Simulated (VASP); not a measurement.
# CdPt (P4/mmm) in VASP: a series of runs

Runs on CdPt. Level: r2SCAN. Tasks: single point.

Program: VASP 6.6.1. These are calculated values, not measurements. Logs are shortened: lines on timing, memory, paths and dates and some standing lists are left out, and cuts for length are marked.

## (1) The cell of the first run

The structure is tetragonal, space group P4/mmm (No. 123). The conventional cell has a = 2.925 Å, b = 2.925 Å, c = 3.768 Å, α = 90.00°, β = 90.00°, γ = 90.00°. Cd (site symmetry 4/mmm) has 8 Pt at 2.80 Å and 4 Cd at 2.92 Å within 3.7 Å. Within 3.7 Å of Pt (site symmetry 4/mmm) lie 8 Cd at 2.80 Å and 4 Pt at 2.92 Å.

## (2) Single point, r2SCAN

POSCAR

```
CdPt
1.0
    2.9245112258      0.0000000000      0.0000000000
    0.0000000000      2.9245112258      0.0000000000
    0.0000000000      0.0000000000      3.7675400922
Cd Pt
1 1
Direct
    0.0000000000      0.0000000000      0.0000000000
    0.5000000000      0.5000000000      0.5000000000
```

INCAR.step1

```
  PREC = Accurate
  ENCUT = 520
  ISMEAR = -1
  SIGMA = 0.1
  LREAL = False
  LASPH = True
  NELM = 80
  NBANDS = 18
  GGA = PE
  ALGO = Normal
  EDIFF = 1E-4
  LWAVE = True
  LCHARG = False
```

INCAR.step2

```
  PREC = Accurate
  ENCUT = 520
  EDIFF = 1E-7
  ISMEAR = -1
  SIGMA = 0.1
  LREAL = False
  LASPH = True
  NELM = 80
  ALGO = Normal
  ISIF = 2
  LWAVE = False
  LCHARG = True
  METAGGA = R2SCAN
  LMIXTAU = True
  LELF = True
  LVHAR = True
  NBANDS = 18
  ISTART = 1
```

KPOINTS

```
Automatic mesh
0
Gamma
  8 8 6
```

Potentials or basis: VASP PAW PBE potentials, release 64 (Cd, Pt).

Command:

```console
cat potpaw_PBE.64/Cd/POTCAR potpaw_PBE.64/Pt/POTCAR > POTCAR
cp INCAR.step1 INCAR
mpirun -np 1 vasp_std > vasp.out
cp INCAR.step2 INCAR
mpirun -np 1 vasp_std > vasp.out
```

OUTCAR:

```text
PREC = Accurate
   ENCUT = 520
   EDIFF = 1E-7
   ISMEAR = -1
   LREAL = False
   LASPH = True
   NELM = 80
   ISIF = 2
   METAGGA = R2SCAN
   ISTART = 1

 ion  position               nearest neighbor table
   1  0.000  0.000  0.000-   2 2.80   2 2.80   2 2.80   2 2.80   2 2.80   2 2.80   2 2.80   2 2.80

   2  0.500  0.500  0.500-   1 2.80   1 2.80   1 2.80   1 2.80   1 2.80   1 2.80   1 2.80   1 2.80

  LATTYP: Found a simple tetragonal cell.
 ALAT       =     2.9245112258
 C/A-ratio  =     1.2882631665

  Lattice vectors:

 A1 = (   2.9245112258,   0.0000000000,   0.0000000000)
 A2 = (   0.0000000000,   2.9245112258,   0.0000000000)
 A3 = (   0.0000000000,   0.0000000000,   3.7675400922)

Analysis of symmetry for initial positions (statically):
=====================================================================
 Subroutine PRICEL returns:
 Original cell was already a primitive cell.

 Routine SETGRP: Setting up the symmetry group for a
 simple tetragonal supercell.

 Subroutine GETGRP returns: Found 16 space group operations
 (whereof 16 operations were pure point group operations)
 out of a pool of 16 trial point group operations.

The static configuration has the point symmetry D_4h.

Analysis of symmetry for dynamics (positions and initial velocities):
=====================================================================
 Subroutine PRICEL returns:
 Original cell was already a primitive cell.

 Routine SETGRP: Setting up the symmetry group for a
 simple tetragonal supercell.

 Subroutine GETGRP returns: Found 16 space group operations
 (whereof 16 operations were pure point group operations)
 out of a pool of 16 trial point group operations.

The dynamic configuration has the point symmetry D_4h.

 Subroutine INISYM returns: Found 16 space group operations
 (whereof 16 operations are pure point group operations),
 and found     1 'primitive' translations

----------------------------------------------------------------------------------------

                                     Primitive cell

  volume of cell :      32.2229
[... 74 lines left out ...]
   dimension x,y,z NGX =    24 NGY =   24 NGZ =   28
   dimension x,y,z NGXF=    48 NGYF=   48 NGZF=   56
   ions per type =               1   1
   NGX,Y,Z   is equivalent  to a cutoff of  13.64, 13.64, 12.36 a.u.
   NGXF,Y,Z  is equivalent  to a cutoff of  27.29, 27.29, 24.71 a.u.
 SYSTEM =  unknown system
   PREC   = accura    normal or accurate (medium, high low for compatibility)
   ISTART =      1    job   : 0-new  1-cont  2-samecut
   ICHARG =      0    charge: 1-file 2-atom 10-const
   ISPIN  =      1    spin polarized calculation?
   LNONCOLLINEAR =      F non collinear calculations
   LSORBIT =      F    spin-orbit coupling
   LASPH  =      T    aspherical Exc in radial PAW
   ENCUT  =  520.0 eV  38.22 Ry    6.18 a.u.   5.44  5.44  7.01*2*pi/ulx,y,z
   NELM   =     80;   NELMIN=  2; NELMDL=  0     # of ELM steps
   EDIFF  = 0.1E-06   stopping-criterion for ELM
   LREAL  =      F    real-space projection
   EDIFFG = 0.1E-05   stopping-criterion for IOM
   NSW    =      0    number of steps for IOM
   IBRION =     -1    ionic relax: 0-MD 1-quasi-New 2-CG
   NFREE  =      0    steps in history (QN), initial steepest desc. (CG)
   ISIF   =      2    stress and relaxation
   ISYM   =      2    0-nonsym 1-usesym 2-fastsym
   POTIM  = 0.5000    time-step for ionic-motion
   TEBEG  =    0.0;   TEEND  =   0.0 temperature during run
   PSTRESS=    0.0 pullay stress
   NELECT =      22.0000    total number of electrons
   NUPDOWN=      -1.0000    fix difference up-down
   EMIN   =  10.00;   EMAX   =-10.00  energy-range for DOS
   EFERMI =   0.00;   METHOD = LEGACY
   ISMEAR =    -1;   SIGMA  =   0.10  broadening in eV -4-tet -1-fermi 0-gaus
   EFERMI_NEDOS =   21; number of points for ismear=-14 and -15
   IALGO  =     38    algorithm
   IMIX   =      4    mixing-type and parameters
     AMIX     =   0.40;   BMIX     =  1.00
     AMIX_MAG =   1.60;   BMIX_MAG =  1.00
  volume/ion in A,a.u.               =      16.11       108.73
  Fermi-wavevector in a.u.,A,eV,Ry     =   1.441543  2.724121 28.273531  2.078046
  Thomas-Fermi vector in A             =   2.560163
   LORBIT       =      0    0 simple, 1 ext, 2 COOP (PROOUT), +10 PAW based schemes
   METAGGA = R2SCAN    functional components
   LHFCALC =     F    Hartree Fock is set to
   AEXX    =    0.0000 exact exchange contribution
   IVDW    =     0    specifies the selected vdW correction
   LEPSILON=     F    determine dielectric tensor
   LRPA    =     F    only Hartree local field effects (RPA)
 non-spin polarized calculation
  energy-cutoff  :      520.00
  volume of cell :       32.22
 maximum number of plane-waves:       894
 NGX is ok and might be reduce to    24
   NGX = 11   NGY = 11   NGZ = 15

 number of electron      21.9999991 magnetization

 Free energy of the ion-electron system (eV)
  ---------------------------------------------------
  ext. energy  EPLUGINS =         0.00000000
  ---------------------------------------------------
  free energy    TOTEN  =       -72.30251903 eV

  energy without entropy =      -72.28649089  energy(sigma->0) =      -72.29450496

 E-fermi :   7.1828     XC(G=0): -13.8437

 val. band max:        7.1377591384   @ k =   0.2500   0.0000   0.3333
 cond. band min:       7.1867361692   @ k =   0.5000   0.5000   0.0000
 fundamental gap:      0.0489770308
 Fermi energy:         7.1827749517

 k-point     1 :       0.0000    0.0000    0.0000
  band No.  band energies     occupation
      1      -3.1303      2.00000
      2      -3.0034      2.00000
      3      -2.7317      2.00000
      4      -1.7108      2.00000
      5      -1.7108      2.00000
      6      -1.3503      2.00000
[... 481 lines left out ...]
      5      -1.6162      2.00000
      6       1.8247      2.00000
[... 10 lines left out ...]
     17      21.5788      0.00000
     18      22.5778      0.00000

 [... further k-points ...]
[... 5 lines left out ...]
  --------------------------------------------------------------------------------------
  -------------------------------------------------------------------------------------
  Total        2.2693579      2.2693579      2.5038997      0.0000000      0.0000000      0.0000000
  in kB      112.8363689    112.8363689    124.4981900      0.0000000      0.0000000      0.0000000
  external PRESSURE =     116.7236426 kB  Pullay stress =       0.0000000 kB

 VOLUME and BASIS-vectors are now :
 -----------------------------------------------------------------------------
  energy-cutoff  :      520.00
  volume of cell :       32.22
      direct lattice vectors                 reciprocal lattice vectors
     2.924511226  0.000000000  0.000000000     0.341937480  0.000000000  0.000000000
     0.000000000  2.924511226  0.000000000     0.000000000  0.341937480  0.000000000
     0.000000000  0.000000000  3.767540092     0.000000000  0.000000000  0.265425178

 POSITION                                       TOTAL-FORCE (eV/Angst)
 -----------------------------------------------------------------------------------
      0.00000      0.00000      0.00000         0.000000      0.000000      0.000000
      1.46226      1.46226      1.88377         0.000000      0.000000      0.000000
 -----------------------------------------------------------------------------------
    total drift:                                0.000000      0.000000     -0.000000

  FREE ENERGIE OF THE ION-ELECTRON SYSTEM (eV)
  ---------------------------------------------------
  free  energy   TOTEN  =       -72.3025190346 eV

  energy  without entropy=      -72.2864908946  energy(sigma->0) =      -72.29450496
```

OUTCAR.step1:

```text
PREC = Accurate
   ENCUT = 520
   ISMEAR = -1
   LREAL = False
   LASPH = True
[... 727 lines left out ...]
      0.00000      0.00000      0.00000         0.000000      0.000000      0.000000
      1.46226      1.46226      1.88377         0.000000      0.000000      0.000000
 -----------------------------------------------------------------------------------
    total drift:                                0.000000      0.000000     -0.000000

  FREE ENERGIE OF THE ION-ELECTRON SYSTEM (eV)
  ---------------------------------------------------
  free  energy   TOTEN  =        -7.3316722458 eV

  energy  without entropy=       -7.3155948961  energy(sigma->0) =       -7.32363357
```

OSZICAR.step1:

```text
N       E                     dE             d eps       ncg     rms          rms(c)
DAV:   1     0.141566662123E+03    0.14157E+03   -0.12322E+04  2296   0.124E+03
DAV:   2    -0.451189329649E+01   -0.14608E+03   -0.13955E+03  2258   0.302E+02
DAV:   3    -0.761141212732E+01   -0.30995E+01   -0.30896E+01  2484   0.489E+01
DAV:   4    -0.762262405825E+01   -0.11212E-01   -0.11211E-01  2390   0.267E+00
DAV:   5    -0.762271956516E+01   -0.95507E-04   -0.95506E-04  2346   0.273E-01    0.118E+01
DAV:   6    -0.737765791716E+01    0.24506E+00   -0.38564E-01  2396   0.802E+00    0.742E+00
DAV:   7    -0.733390271548E+01    0.43755E-01   -0.91219E-02  2374   0.380E+00    0.235E+00
DAV:   8    -0.733197515157E+01    0.19276E-02   -0.20335E-02  2342   0.196E+00    0.458E-01
DAV:   9    -0.733165848596E+01    0.31667E-03   -0.85350E-04  2258   0.230E-01    0.116E-01
DAV:  10    -0.733167224581E+01   -0.13760E-04   -0.98184E-05  1670   0.745E-02
   1 F= -.73316722E+01 E0= -.73236336E+01  d E =-.160773E-01
```

Run time: 43 s. Hardware: 1 thread of Intel Xeon 6975P-C (Granite Rapids), shared host; peak memory 0.17 GiB.

What came out:

| Item | Value |
| --- | --- |
| Free energy | -72.3025 eV |
| Pressure | 11.7 GPa |
| Band gap on the k mesh | zero (band 11 reaches 11.75 eV, above the bottom of band 12 at 5.51 eV) |

Caveat: the PAW data sets were made with another functional, which shifts forces and pressure a little; spin-orbit coupling is left out, which moves the levels of the heavy elements.

## (3) Single point, r2SCAN

This run uses another cell than the first one, of 16.45 Å³/atom, 1.021 times its volume.

POSCAR

```
CdPt
1.0
    2.9451070538      0.0000000000      0.0000000000
    0.0000000000      2.9451070538      0.0000000000
    0.0000000000      0.0000000000      3.7940729388
Cd Pt
1 1
Direct
    0.0000000000      0.0000000000      0.0000000000
    0.5000000000      0.5000000000      0.5000000000
```

INCAR.step1

```
SYSTEM = CdPt
PREC = Accurate
ENCUT = 520
ISMEAR = -1
SIGMA = 0.1
LREAL = .FALSE.
LASPH = .TRUE.
NELM = 80
NBANDS = 18
GGA = PE
ALGO = Normal
EDIFF = 1E-4
LWAVE = .TRUE.
LCHARG = .FALSE.
```

INCAR.step2

```
SYSTEM = CdPt
PREC = Accurate
ENCUT = 520
EDIFF = 1E-6
ISMEAR = -1
SIGMA = 0.1
LREAL = .FALSE.
LASPH = .TRUE.
NELM = 80
ALGO = Normal
ISIF = 2
LWAVE = .FALSE.
LCHARG = .FALSE.
METAGGA = R2SCAN
LMIXTAU = .TRUE.
NBANDS = 18
ISTART = 1
```

KPOINTS

```
regular mesh
0
G
  8 8 6
  0 0 0
```

Potentials or basis: VASP PAW PBE potentials, release 64 (Cd, Pt).

Command:

```console
cat potpaw_PBE.64/Cd/POTCAR potpaw_PBE.64/Pt/POTCAR > POTCAR
cp INCAR.step1 INCAR
mpirun -np 1 vasp_std > vasp.out
cp INCAR.step2 INCAR
mpirun -np 1 vasp_std > vasp.out
```

Wall time 33 s (1 thread of Intel Xeon 6975P-C (Granite Rapids), shared host); peak memory 0.17 GiB.

Results (log left out):

```yaml
Free_energy: -72.3431 eV
Pressure: 7.3 GPa
Band_gap_on_the_k_mesh: zero (band 11 reaches 11.36 eV, above the bottom of band 12 at 5.26 eV)
```

Stress tensor (GPa, compression positive):
```
7.01 0.00 0.00
0.00 7.01 0.00
0.00 0.00 8.02
```

Levels at points of the mesh, in eV from the Fermi level:
```csv
k point,band 7,band 8,band 9,band 10,band 11,band 12,band 13,band 14,band 15,band 16
"(0.00, 0.00, 0.00)",-4.40,-3.81,-1.57,-1.57,-1.07,1.90,8.14,9.21,9.21,16.03
"(0.50, 0.00, 0.00)",-4.26,-4.12,-3.40,-2.58,-1.81,0.99,9.47,9.48,10.93,11.65
"(0.50, 0.50, 0.00)",-2.41,-2.41,-2.25,0.05,0.06,0.06,5.09,6.55,10.18,11.12
"(0.00, 0.00, 0.50)",-6.06,-4.70,-2.51,-2.35,-2.35,-1.16,14.26,14.43,14.43,14.67
"(0.50, 0.00, 0.50)",-4.07,-2.04,-1.73,-1.56,-1.48,-1.06,2.84,4.32,14.72,15.02
"(0.50, 0.50, 0.50)",-4.72,-4.72,-1.78,0.06,4.46,5.39,5.39,5.86,6.33,6.75
```

Caveat: the PAW data sets were made with another functional, which shifts forces and pressure a little; spin-orbit coupling is left out, which moves the levels of the heavy elements.

## (4) Single point, r2SCAN

This run uses another cell than the first one, of 16.80 Å³/atom, 1.043 times its volume.

POSCAR

```
CdPt
1.0
    2.9654187788      0.0000000000      0.0000000000
    0.0000000000      2.9654187788      0.0000000000
    0.0000000000      0.0000000000      3.8202397860
Cd Pt
1 1
Direct
    0.0000000000      0.0000000000      0.0000000000
    0.5000000000      0.5000000000      0.5000000000
```

INCAR.step1

```
ALGO = Normal ; EDIFF = 1E-4
ENCUT = 520 ; GGA = PE
ISMEAR = -1 ; LASPH = True
LCHARG = False ; LREAL = False
LWAVE = True ; NBANDS = 18
NELM = 80 ; PREC = Accurate
SIGMA = 0.1
```

INCAR.step2

```
ALGO = Normal ; EDIFF = 1E-6
ENCUT = 520 ; ISIF = 2
ISMEAR = -1 ; ISTART = 1
LASPH = True ; LCHARG = False
LMIXTAU = True ; LREAL = False
LWAVE = False ; METAGGA = R2SCAN
NBANDS = 18 ; NELM = 80
PREC = Accurate ; SIGMA = 0.1
```

KPOINTS

```
k-points
0
Gamma
  8 8 6
```

Command:

```console
cat potpaw_PBE.64/Cd/POTCAR potpaw_PBE.64/Pt/POTCAR > POTCAR
cp INCAR.step1 INCAR
mpirun -np 1 vasp_std > vasp.out
cp INCAR.step2 INCAR
mpirun -np 1 vasp_std > vasp.out
```

Run time: 33 s. Hardware: 1 thread of Intel Xeon 6975P-C (Granite Rapids), shared host; peak memory 0.17 GiB.

Results (log left out):

| Item | Value |
| --- | --- |
| Free energy | -72.3661 eV |
| Pressure | 3.5 GPa |
| Band gap on the k mesh | zero (band 11 reaches 10.99 eV, above the bottom of band 12 at 5.02 eV) |

Stress tensor (GPa, compression positive):
```
3.22 0.00 0.00
0.00 3.22 0.00
0.00 0.00 4.08
```

Levels at points of the mesh, in eV from the Fermi level:
| k point | band 9 | band 10 | band 11 | band 12 | band 13 | band 14 |
| --- | --- | --- | --- | --- | --- | --- |
| (0.00, 0.00, 0.00) | -1.54 | -1.54 | -1.05 | 1.92 | 7.93 | 9.13 |
| (0.50, 0.00, 0.00) | -3.35 | -2.50 | -1.76 | 0.95 | 9.33 | 9.38 |
| (0.50, 0.50, 0.00) | -2.22 | 0.04 | 0.11 | 0.11 | 4.94 | 6.36 |
| (0.00, 0.00, 0.50) | -2.44 | -2.29 | -2.29 | -1.14 | 14.14 | 14.26 |
| (0.50, 0.00, 0.50) | -1.64 | -1.54 | -1.46 | -0.98 | 2.73 | 4.18 |
| (0.50, 0.50, 0.50) | -1.74 | 0.05 | 4.35 | 5.33 | 5.33 | 5.71 |

Caveat: the PAW data sets were made with another functional, which shifts forces and pressure a little; spin-orbit coupling is left out, which moves the levels of the heavy elements.

## (5) Overview

```csv
cell,gap on the mesh (eV),pressure (GPa)
"a = 2.925, b = 2.925, c = 3.768 Å, 2 atoms",none,11.7
"a = 2.945, b = 2.945, c = 3.794 Å, 2 atoms",none,7.3
"a = 2.965, b = 2.965, c = 3.820 Å, 2 atoms",none,3.5
```

Alike in all rows: task single point; level r2SCAN; potentials or basis VASP PAW PBE potentials, release 64 (Cd, Pt); no spin polarisation; k mesh 8 × 8 × 6; cutoff (eV) 520; smearing fermi-dirac 0.1 eV.

Caveats: the PAW data sets were made with another functional, which shifts forces and pressure a little; spin-orbit coupling is left out, which moves the levels of the heavy elements.

Absolute energies hang on the potentials; compare differences alone.
